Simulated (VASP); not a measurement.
# Relaxed cell of Li2S: a test of cutoff and mesh, part 2 of 2

How far does the relaxed cell of Li2S depend on cutoff and k mesh? The starting structure is a measured crystal structure from the Crystallography Open Database. The first relaxation on each setting starts from this cell expanded by 3 % in volume.

VASP 6.6.1.

Results so far: reference 15.05 Å³ an atom; a cutoff of 500 eV 15.04 Å³ an atom; a 6×6×6 mesh 15.05 Å³ an atom.

### 5. Relaxation with a cutoff of 850 eV

Level of this step: PBEsol; plane waves and PAW (S, Li_sv) (VASP).

Against step 2 the input has ENCUT = 850. This run starts from the cell of an earlier relaxation, which isn't shown; the restart sets up the plane waves anew.

The input, INCAR:

```
SYSTEM = Li2S
PREC = Accurate
ENCUT = 850
EDIFF = 1E-06
NELM = 100
ISMEAR = 1
SIGMA = 0.15
LREAL = .FALSE.
ALGO = Normal
GGA = PS
NBANDS = 12
LORBIT = 11
LWAVE = .FALSE.
LCHARG = .FALSE.
KPAR = 4
IBRION = 2
NSW = 50
ISIF = 3
EDIFFG = -0.006
```

The input, POSCAR:

```
Li2S
1.0
    0.0000000000      2.8286458927      2.8286458927
    2.8286458927      0.0000000000      2.8286458927
    2.8286458927      2.8286458927      0.0000000000
S Li
1 2
Direct
    0.0000000000      0.0000000000      0.0000000000
    0.7500000000      0.7500000000      0.7500000000
    0.2500000000      0.2500000000      0.2500000000
```

The input, KPOINTS:

```
Automatic mesh
0
Gamma
12 12 12
0 0 0
```

PAW data sets: S and Li_sv (PBE family, release 64).

Command:

```bash
$ mpirun -np 4 vasp_std
```

The program printed:

```text
[... set-up lines as in an earlier step ...]
 entering main loop
       N       E                     dE             d eps       ncg     rms          rms(c)
DAV:   1     0.562485120834E+02    0.56249E+02   -0.71060E+03  1728   0.137E+03
DAV:   2    -0.507010936804E+01   -0.61319E+02   -0.57455E+02  2128   0.248E+02
DAV:   3    -0.123605604216E+02   -0.72905E+01   -0.72458E+01  3036   0.572E+01
DAV:   4    -0.126644372411E+02   -0.30388E+00   -0.30356E+00  2540   0.130E+01
[...]
DAV:  10    -0.123766959215E+02   -0.45170E-04   -0.85988E-04  1856   0.169E-01    0.188E-01
DAV:  11    -0.123766885893E+02    0.73322E-05   -0.50349E-05  2368   0.612E-02    0.810E-02
DAV:  12    -0.123766880860E+02    0.50325E-06   -0.24220E-06  2248   0.136E-02
   1 F= -.12376688E+02 E0= -.12377011E+02  d E =-.123767E+02
[...]
reached required accuracy - stopping structural energy minimisation
```

Elapsed: 11 s, on 4 MPI ranks of Intel Xeon 6975P-C (Granite Rapids), shared host; peak memory 1.1 GiB; 37 s of CPU time.

From OUTCAR (step 5):

```text
  Total       -0.0177672     -0.0177672     -0.0177672      0.0000000     -0.0000000      0.0000000
  in kB       -0.6288735     -0.6288735     -0.6288735      0.0000000     -0.0000000      0.0000000
  external PRESSURE =      -0.6288735 kB  Pullay stress =       0.0000000 kB

 POSITION                                       TOTAL-FORCE (eV/Angst)
 -----------------------------------------------------------------------------------
      0.00000      0.00000      0.00000         0.000000      0.000000      0.000000
      4.24297      4.24297      4.24297         0.000000     -0.000000      0.000000
      1.41432      1.41432      1.41432        -0.000000      0.000000     -0.000000
 -----------------------------------------------------------------------------------
    total drift:                                0.000000     -0.000000      0.000000

  FREE ENERGIE OF THE ION-ELECTRON SYSTEM (eV)
  ---------------------------------------------------
  free  energy   TOTEN  =       -12.3766880860 eV

  energy  without entropy=      -12.3776554451  energy(sigma->0) =      -12.37701054

[... 2 parts as in an earlier step ...]

[... 2 further parts left out ...]
[key lines of the parts left out:]
E-fermi :   1.5868
```

With a cutoff of 850 eV the cell ends at 15.088 Å³ an atom, +0.28 % from the reference.

### 6. Relaxation with a 16×16×16 mesh

Against step 2 the input has a 16×16×16 mesh. This run starts from the cell of an earlier relaxation, which isn't shown; the restart sets up the plane waves anew.

Edit INCAR of step 5 so:

```diff
@@ -2,3 +2,3 @@
 PREC = Accurate
-ENCUT = 850
+ENCUT = 650
 EDIFF = 1E-06
```

The input, POSCAR:

```
Li2S
1.0
    0.0000000000      2.8260163443      2.8260163443
    2.8260163443      0.0000000000      2.8260163443
    2.8260163443      2.8260163443      0.0000000000
S Li
1 2
Direct
    0.0000000000      0.0000000000      0.0000000000
    0.7500000000      0.7500000000      0.7500000000
    0.2500000000      0.2500000000      0.2500000000
```

The input, KPOINTS:

```
Automatic mesh
0
Gamma
16 16 16
0 0 0
```

Command:

```bash
$ mpirun -np 4 vasp_std
```

The program printed:

```text
[... set-up lines as in an earlier step ...]
 entering main loop
       N       E                     dE             d eps       ncg     rms          rms(c)
DAV:   1     0.476613148398E+02    0.47661E+02   -0.60101E+03  3480   0.113E+03
DAV:   2    -0.550053850452E+01   -0.53162E+02   -0.50333E+02  4192   0.217E+02
DAV:   3    -0.124641547484E+02   -0.69636E+01   -0.69257E+01  6500   0.524E+01
DAV:   4    -0.126660814107E+02   -0.20193E+00   -0.20178E+00  4732   0.115E+01
[...]
DAV:  10    -0.123765576103E+02   -0.42557E-04   -0.83374E-04  3760   0.166E-01    0.196E-01
DAV:  11    -0.123765525700E+02    0.50404E-05   -0.50296E-05  4724   0.604E-02    0.818E-02
DAV:  12    -0.123765524885E+02    0.81415E-07   -0.30113E-06  4620   0.148E-02
   1 F= -.12376552E+02 E0= -.12376912E+02  d E =-.123766E+02
[...]
reached required accuracy - stopping structural energy minimisation
```

The job ended after 13 s (4 MPI ranks; peak memory 0.99 GiB; 44 s of CPU time).

Parts of OUTCAR (step 6):

```text
  Total       -0.0127126     -0.0127126     -0.0127126      0.0000000      0.0000000      0.0000000
  in kB       -0.4512215     -0.4512215     -0.4512215      0.0000000      0.0000000      0.0000000
  external PRESSURE =      -0.4512215 kB  Pullay stress =       0.0000000 kB

 POSITION                                       TOTAL-FORCE (eV/Angst)
 -----------------------------------------------------------------------------------
      0.00000      0.00000      0.00000         0.000000      0.000000     -0.000000
      4.23902      4.23902      4.23902        -0.000000     -0.000000     -0.000000
      1.41301      1.41301      1.41301         0.000000      0.000000      0.000000
 -----------------------------------------------------------------------------------
    total drift:                                0.000000      0.000000      0.000000

  FREE ENERGIE OF THE ION-ELECTRON SYSTEM (eV)
  ---------------------------------------------------
  free  energy   TOTEN  =       -12.3765524885 eV

  energy  without entropy=      -12.3776317957  energy(sigma->0) =      -12.37691226

[... 1 part as in an earlier step ...]

[... 3 further parts left out ...]
[key lines of the parts left out:]
E-fermi :   1.5940
```

With a 16×16×16 mesh the cell ends at 15.046 Å³ an atom, +0.00 % from the reference.

### 7. The runs compared

| run | volume (Å³/atom) | change (%) | pressure left (GPa) | core minutes |
| --- | --- | --- | --- | --- |
| reference | 15.047 | - | -0.05 | 1.75 |
| a cutoff of 500 eV | 15.042 | -0.03 | -0.03 | 1.51 |
| a 6×6×6 mesh | 15.047 | 0.0 | -0.06 | 0.893 |
| a cutoff of 850 eV | 15.088 | 0.28 | -0.06 | 2.63 |
| a 16×16×16 mesh | 15.046 | 0.0 | -0.05 | 2.99 |

Core minutes are wall time times ranks, summed over the relaxations behind a row (those for a bulk modulus apart), on shared hosts.

### 8. What came out

- volume of the reference: 15.05 Å³/atom
- volume against the reference, a cutoff of 500 eV: -0.03 %
- volume against the reference, a 6×6×6 mesh: +0.00 %
- volume against the reference, a cutoff of 850 eV: +0.28 %
- volume against the reference, a 16×16×16 mesh: +0.00 %

What this shows: The volume moves most with a cutoff of 850 eV: +0.28 % against the reference (650 eV, 12×12×12 mesh). On finer settings it changes by +0.28 % with a cutoff of 850 eV and +0.00 % with a 16×16×16 mesh. The relaxations stop with up to 0.06 GPa left, which at a bulk modulus of 50 GPa, to name a scale, is 0.13 % of the volume. Further runs on this material are not shown.

[Lines on the potential files, build, host, timing and source positions are cut from VASP's logs without a mark.]

[Logs are printed without paths, hosts, clocks, repeated set-up lines and the standing remarks that a program may print on its own settings, such as how far it seeks lower states.]

[Hosts, paths, dates, database ids (printed as entryN), source tags and the programs' standing remarks are cut or masked in the printed files.]
